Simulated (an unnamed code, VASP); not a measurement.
# Cross-check of B2W between VASP and the unnamed code, part 2 of 2

Aim: how closely do two programs agree when they are given the same cell, functional and k mesh? The cell is taken from a series of runs on this material, whose earlier steps may have relaxed, scaled, displaced or heated it; both programs get it as it stands.

VASP 6.6.1 and the unnamed code.

So far: Starting point; the unnamed code: relaxation of cell and atoms, LDA.

### Step 3. VASP: relaxation of cell and atoms, LDA

Level of this step: LDA; plane waves and PAW (B, W) (VASP).

The same cell, functional (in two slightly different forms), mesh and smearing now go to VASP, with its own data sets.

Lines of VASP's logs that name or quote its potential files are left out.

The input, INCAR:

```
SYSTEM = B2W
PREC = Accurate
ENCUT = 600
EDIFF = 1E-07
NELM = 120
ISMEAR = 0
SIGMA = 0.1
LREAL = .FALSE.
ALGO = Normal
GGA = PW92
NBANDS = 36
LASPH = .TRUE.
LORBIT = 11
LWAVE = .FALSE.
LCHARG = .FALSE.
ISIF = 3
IBRION = 2
NSW = 80
EDIFFG = -0.005
GGA_COMPAT = .FALSE.
NELMIN = 4
KPAR = 2
```

The input, POSCAR:

```
B2W
1.0
    2.9831000000      0.0000000000      0.0000000000
   -1.4915500000      2.5834400000      0.0000000000
    0.0000000000      0.0000000000     13.8790000000
B W
8 4
Direct
    0.3333335268      0.6666668602      0.9756999784
    0.6666668602      0.3333335268      0.4756999784
    0.3333335268      0.6666668602      0.5243000216
    0.6666668602      0.3333335268      0.0243000216
    0.3333335268      0.6666668602      0.7500000000
    0.6666668602      0.3333335268      0.2500000000
    0.0000001935      0.0000001935      0.2500000000
    0.0000001935      0.0000001935      0.7500000000
    0.3333335268      0.6666668602      0.1375900281
    0.6666668602      0.3333335268      0.6375900281
    0.3333335268      0.6666668602      0.3624099719
    0.6666668602      0.3333335268      0.8624099719
```

The input, KPOINTS:

```
Automatic mesh
0
Gamma
12 12 2
0 0 0
```

Potentials, in the order of the species: B and W (LDA family, release 64).

Command:

```sh
> mpirun -np 2 vasp_std
```

Numbers of over 12 decimals in the logs are rounded to 6 here.

What it wrote:

```text
[banner, memory and clock lines left out]
running    2 mpi-ranks, on    1 nodes
 distrk:  each k-point on    1 cores,    2 groups
 distr:  one band on    1 cores,    1 groups

 POSCAR found type information on POSCAR B W
 POSCAR found :  2 types and      12 ions
|                                                                             |
|               ----> ADVICE to this user running VASP <----                  |
|                                                                             |
|     You enforced a specific xc type in the INCAR file but a different       |
|     [... a line on the potential file left out ...]
|     I HOPE YOU KNOW WHAT YOU ARE DOING!                                     |
|                                                                             |

 LDA part: xc-table for (Slater(with rela. corr.)+PW92), standard interpolation
 POSCAR, INCAR and KPOINTS ok, starting setup
 FFT: planning ... GRIDC
 FFT: planning ... GRID_SOFT
 FFT: planning ... GRID
 WAVECAR not read
 entering main loop
       N       E                     dE             d eps       ncg     rms          rms(c)
DAV:   1     0.164530713134E+03    0.16453E+03   -0.23964E+04  2736   0.138E+03
DAV:   2    -0.116052498953E+03   -0.28058E+03   -0.26235E+03  3184   0.303E+02
DAV:   3    -0.134480508302E+03   -0.18428E+02   -0.17568E+02  3848   0.632E+01
DAV:   4    -0.134902818322E+03   -0.42231E+00   -0.41483E+00  3664   0.849E+00
DAV:   5    -0.134911187819E+03   -0.83695E-02   -0.83511E-02  3720   0.110E+00    0.664E+01
DAV:   6    -0.121440676544E+03    0.13471E+02   -0.53151E+01  3484   0.287E+01    0.208E+01
DAV:   7    -0.121199294200E+03    0.24138E+00   -0.35093E+00  3432   0.953E+00    0.120E+01
DAV:   8    -0.121089186429E+03    0.11011E+00   -0.31324E-01  3372   0.286E+00    0.388E-01
DAV:   9    -0.121085547544E+03    0.36389E-02   -0.32287E-02  3356   0.985E-01    0.236E-01
DAV:  10    -0.121084896376E+03    0.65117E-03   -0.56780E-03  3448   0.312E-01    0.205E-01
DAV:  11    -0.121084800082E+03    0.96294E-04   -0.76537E-04  3384   0.148E-01    0.319E-02
DAV:  12    -0.121084797099E+03    0.29825E-05   -0.98232E-05  3292   0.569E-02    0.133E-02
DAV:  13    -0.121084794396E+03    0.27030E-05   -0.19785E-05  3424   0.203E-02    0.101E-02
DAV:  14    -0.121084794049E+03    0.34774E-06   -0.29243E-06  3272   0.831E-03    0.479E-03
DAV:  15    -0.121084793950E+03    0.98450E-07   -0.27718E-07  2612   0.260E-03
   1 F= -.12108479E+03 E0= -.12107822E+03  d E =-.121085E+03
[...]
2 F= -.12110401E+03 E0= -.12109755E+03  d E =-.192130E-01
[...]
3 F= -.12114515E+03 E0= -.12113851E+03  d E =-.603528E-01
[...]
4 F= -.12115201E+03 E0= -.12114542E+03  d E =-.686106E-02
[...]
5 F= -.12115209E+03 E0= -.12114552E+03  d E =-.694697E-02
[...]
6 F= -.12115190E+03 E0= -.12114533E+03  d E =0.197616E-03
[...]
7 F= -.12115273E+03 E0= -.12114616E+03  d E =-.632045E-03
 curvature:  -0.25 expect dE=-0.266E-04 dE for cont linesearch -0.395E-08
 trial: gam= 0.03189 g(F)=  0.870E-04 g(S)=  0.187E-04 ort = 0.760E-05 (trialstep = 0.797E+00)
 search vector abs. value=  0.110E-03
 bond charge predicted
       N       E                     dE             d eps       ncg     rms          rms(c)
DAV:   1    -0.121152776198E+03   -0.50446E-04   -0.39889E-03  2736   0.280E-01    0.188E-02
DAV:   2    -0.121152772860E+03    0.33383E-05   -0.46956E-05  3508   0.357E-02    0.154E-02
DAV:   3    -0.121152770378E+03    0.24811E-05   -0.47242E-06  3412   0.944E-03    0.341E-03
DAV:   4    -0.121152770225E+03    0.15340E-06   -0.70524E-07  3172   0.396E-03    0.103E-03
DAV:   5    -0.121152770222E+03    0.26330E-08   -0.57386E-08  1600   0.120E-03
   8 F= -.12115277E+03 E0= -.12114620E+03  d E =-.444626E-04
 trial-energy change:   -0.000044  1 .order   -0.000044   -0.000084   -0.000004
 step:   0.8350(harm=  0.8350)  dis= 0.00084  next Energy=  -121.152770 (dE=-0.442E-04)
 reached required accuracy - stopping structural energy minimisation
```

Parts of OUTCAR (step 3):

```text
ion  position               nearest neighbor table
   1  0.333  0.667  0.976-   4 1.85   4 1.85   4 1.85   9 2.25  12 2.33  12 2.33  12 2.33
   2  0.667  0.333  0.476-   3 1.85   3 1.85   3 1.85  10 2.25  11 2.33  11 2.33  11 2.33
   3  0.333  0.667  0.524-   2 1.85   2 1.85   2 1.85  11 2.25  10 2.33  10 2.33  10 2.33
   4  0.667  0.333  0.024-   1 1.85   1 1.85   1 1.85  12 2.25   9 2.33   9 2.33   9 2.33
   5  0.333  0.667  0.750-   8 1.72   8 1.72   8 1.72  10 2.32  12 2.32  10 2.32  12 2.32  12 2.32
                            10 2.32
   6  0.667  0.333  0.250-   7 1.72   7 1.72   7 1.72  11 2.32   9 2.32  11 2.32   9 2.32  11 2.32
                             9 2.32
   7  0.000  0.000  0.250-   6 1.72   6 1.72   6 1.72   9 2.32  11 2.32  11 2.32   9 2.32   9 2.32
                            11 2.32
   8  0.000  0.000  0.750-   5 1.72   5 1.72   5 1.72  12 2.32  10 2.32  12 2.32  10 2.32  12 2.32
                            10 2.32
   9  0.333  0.667  0.138-   1 2.25   6 2.32   7 2.32   7 2.32   6 2.32   7 2.32   6 2.32   4 2.33
                             4 2.33   4 2.33  11 3.12
  10  0.667  0.333  0.638-   2 2.25   5 2.32   8 2.32   8 2.32   5 2.32   8 2.32   5 2.32   3 2.33
                             3 2.33   3 2.33  12 3.12
  11  0.333  0.667  0.362-   3 2.25   6 2.32   7 2.32   7 2.32   6 2.32   7 2.32   6 2.32   2 2.33
                             2 2.33   2 2.33   9 3.12
  12  0.667  0.333  0.862-   4 2.25   5 2.32   8 2.32   8 2.32   5 2.32   8 2.32   5 2.32   1 2.33
                             1 2.33   1 2.33  10 3.12

  LATTYP: Found a hexagonal cell.
 ALAT       =     2.9831000000
 C/A-ratio  =     4.6525426570

 Subroutine GETGRP returns: Found 24 space group operations
 (whereof 12 operations were pure point group operations)

The static configuration has the point symmetry D_3d.
 The point group associated with its full space group is D_6h.

 Found     38 irreducible k-points:

   k-points           NKPTS =     38   k-points in BZ     NKDIM =     38   number of bands    NBANDS=     36

   dimension x,y,z NGX =    24 NGY =   24 NGZ =  112
   dimension x,y,z NGXF=    48 NGYF=   48 NGZF=  224

   ENCUT  =  600.0 eV  44.10 Ry    6.64 a.u.   5.96  5.96 27.72*2*pi/ulx,y,z

   NELECT =      48.0000    total number of electrons

 k-points in reciprocal lattice and weights: Automatic mesh
   0.00000000  0.00000000  0.00000000       0.003
   0.08333333  0.00000000  0.00000000       0.021
   0.16666667  0.00000000  0.00000000       0.021
   0.25000000  0.00000000  0.00000000       0.021
   0.33333333  0.00000000  0.00000000       0.021
   0.41666667  0.00000000  0.00000000       0.021
   0.50000000  0.00000000  0.00000000       0.010
   0.08333333  0.08333333  0.00000000       0.021
   0.16666667  0.08333333  0.00000000       0.042
[...]
0.33333333  0.25000000  0.50000000       0.042
   0.33333333  0.33333333  0.50000000       0.007

 average (electrostatic) potential at core
       1 -28.5612       2 -28.5612       3 -28.5612       4 -28.5612       5 -29.6536
       6 -29.6536       7 -29.7513       8 -29.7513       9 -37.2224      10 -37.2224
      11 -37.2224      12 -37.2224

 E-fermi :   9.2452

 k-point     1 :       0.0000    0.0000    0.0000
  band No.  band energies     occupation
    ...
     22       7.7148      2.00000
     23       7.7149      2.00000
     24       7.7591      2.00000
     25       8.5219      2.00000
     26       8.5219      2.00000
     27       9.6849      0.00000
     28       9.6849      0.00000
     29       9.9996      0.00000
     30       9.9996      0.00000
     31      10.1250      0.00000
    ...

 k-point     2 :       0.0833    0.0000    0.0000
  band No.  band energies     occupation
    ...
     22       7.4994      2.00000
     23       7.5015      2.00000
     24       7.7085      2.00000
     25       8.4791      2.00000
     26       8.8250      2.00000
     27       9.7330      0.00000
     28       9.9278      0.00000
     29       9.9292      0.00000
     30      10.3516      0.00000
     31      10.4865      0.00000
    ...

 k-point     3 :       0.1667    0.0000    0.0000
  band No.  band energies     occupation
    ...
     21       6.9525      2.00000
     22       6.9761      2.00000
     23       7.9405      2.00000
     24       8.0872      2.00000
     25       8.6537      2.00000
     26       9.3500      0.13826
     27       9.7195      0.00000
     28       9.7257      0.00000
     29      10.2953      0.00000
     30      10.9176      0.00000
    ...

  Total        0.0001585      0.0001585     -0.0033360     -0.0000000     -0.0000000     -0.0000000
  in kB        0.0023780      0.0023780     -0.0500381     -0.0000000     -0.0000000     -0.0000000
  external PRESSURE =      -0.0150940 kB  Pullay stress =       0.0000000 kB

  energy-cutoff  :      600.00
  volume of cell :      106.82
      direct lattice vectors                 reciprocal lattice vectors
     2.980612817  0.000000000  0.000000000     0.335501476  0.193701896  0.000000000
    -1.490306409  2.581286037  0.000000000    -0.000000000  0.387403792  0.000000000
    -0.000000000 -0.000000000 13.883422656    -0.000000000 -0.000000000  0.072028348

 POSITION                                       TOTAL-FORCE (eV/Angst)
 -----------------------------------------------------------------------------------
      0.00000      1.72086     13.56302        -0.000000      0.000000      0.000725
      1.49031      0.86043      6.62131         0.000000      0.000000      0.000725
      0.00000      1.72086      7.26212         0.000000     -0.000000     -0.000725
      1.49031      0.86043      0.32040        -0.000000      0.000000     -0.000725
      0.00000      1.72086     10.41257        -0.000000      0.000000     -0.000000
      1.49031      0.86043      3.47086         0.000000     -0.000000     -0.000000
      0.00000      0.00000      3.47086         0.000000      0.000000      0.000000
      0.00000      0.00000     10.41257        -0.000000      0.000000      0.000000
      0.00000      1.72086      1.88028        -0.000000     -0.000000      0.000875
      1.49031      0.86043      8.82199        -0.000000      0.000000      0.000875
      0.00000      1.72086      5.06143        -0.000000     -0.000000     -0.000875
      1.49031      0.86043     12.00314        -0.000000      0.000000     -0.000875
 -----------------------------------------------------------------------------------
    total drift:                               -0.000075     -0.000130     -0.000000

  FREE ENERGIE OF THE ION-ELECTRON SYSTEM (eV)
  ---------------------------------------------------
  free  energy   TOTEN  =      -121.1527702224 eV

  energy  without entropy=     -121.1396313195  energy(sigma->0) =     -121.14620077

 reached required accuracy - stopping structural energy minimisation

 total charge
# of ion       s       p       d       tot
------------------------------------------
    1        0.675   1.269   0.000   1.945
    2        0.675   1.269   0.000   1.945
    3        0.675   1.269   0.000   1.945
    4        0.675   1.269   0.000   1.945
    5        0.679   1.432   0.000   2.111
    6        0.679   1.432   0.000   2.111
    7        0.687   1.407   0.000   2.094
    8        0.687   1.407   0.000   2.094
    9        0.590   0.793   4.525   5.908
   10        0.590   0.793   4.525   5.908
   11        0.590   0.793   4.525   5.908
   12        0.590   0.793   4.525   5.908
--------------------------------------------------
tot          7.794  13.927  18.100  39.821

[... 3 further parts left out ...]
```

CONTCAR:

```
B2W
   1.00000000000000
     2.9806128171715054    0.0000000000000000    0.0000000000000000
    -1.4903064085857527    2.5812860374483120    0.0000000000000000
    -0.0000000000000000   -0.0000000000000000   13.8834226556286602
  B               W
     8     4
Direct
     0.3333335267999971    0.6666668602000030    0.9769218181897061
     0.6666668602000030    0.3333335267999971    0.4769218181897062
     0.3333335267999971    0.6666668602000030    0.5230781818102939
     0.6666668602000030    0.3333335267999971    0.0230781818102937
     0.3333335267999971    0.6666668602000030    0.7500000000000000
     0.6666668602000030    0.3333335267999971    0.2500000000000000
     0.0000001935000000    0.0000001935000000    0.2500000000000000
     0.0000001935000000    0.0000001935000000    0.7500000000000000
     0.3333335267999971    0.6666668602000030    0.1354335453985360
     0.6666668602000030    0.3333335267999971    0.6354335453985360
     0.3333335267999971    0.6666668602000030    0.3645664546014640
     0.6666668602000030    0.3333335267999971    0.8645664546014640
```

The data set W keeps the semicore shell frozen, which is cheaper and a little less accurate. The run keeps the 24 symmetry operations of its start, so it cannot find a distortion of lower symmetry.

### Step 4. Differences

Known differences besides the potentials themselves: the data sets hold 80 valence electrons in the unnamed code (on its default PAW (the set named soft_2) files) and 48 in VASP; the cutoff is 420 eV in the unnamed code and 600 eV in VASP; VASP's log shows a relativistic correction to its local exchange, the unnamed code's none; the unnamed code adds a Pulay correction to the stress that steers its cell, VASP none. Total energies have different zeros and are not compared.

The two programs side by side:

| quantity | unnamed code | VASP | difference |
| --- | --- | --- | --- |
| volume (Å³) | 106.72 | 106.82 | -0.09 % |
| edge a after relaxation, in the typed setting (Å) | 2.980 | 2.981 | -0.01 % |
| edge c after relaxation, in the typed setting (Å) | 13.874 | 13.883 | -0.07 % |

### Step 5. Summary of results

- difference in volume (relaxation of cell and atoms, LDA): -0.088 %

**Reading.** The difference in volume is -0.088 % (relaxation of cell and atoms, LDA), within the 1.2 % picked in this series as the mark of a large difference, as far as the stopping tolerances let one tell. The data sets hold unlike numbers of valence electrons (80 in the unnamed code and 48 in VASP), so part of the differences may come from the potentials. 2 further pairs of this series are not shown here. How closely two codes agree says nothing of how well the functional describes the real material.

[Lines on the potential files, build, host, timing and source positions are cut from VASP's logs without a mark.]

[Logs are printed without paths, hosts, clocks, repeated set-up lines and the standing remarks that a program may print on its own settings, such as how far it seeks lower states.]

[Hosts, paths, dates, database ids (printed as entryN), source tags and the programs' standing remarks are cut or masked in the printed files.]

[VASP runs that did not converge can be left out without a line of their own.]
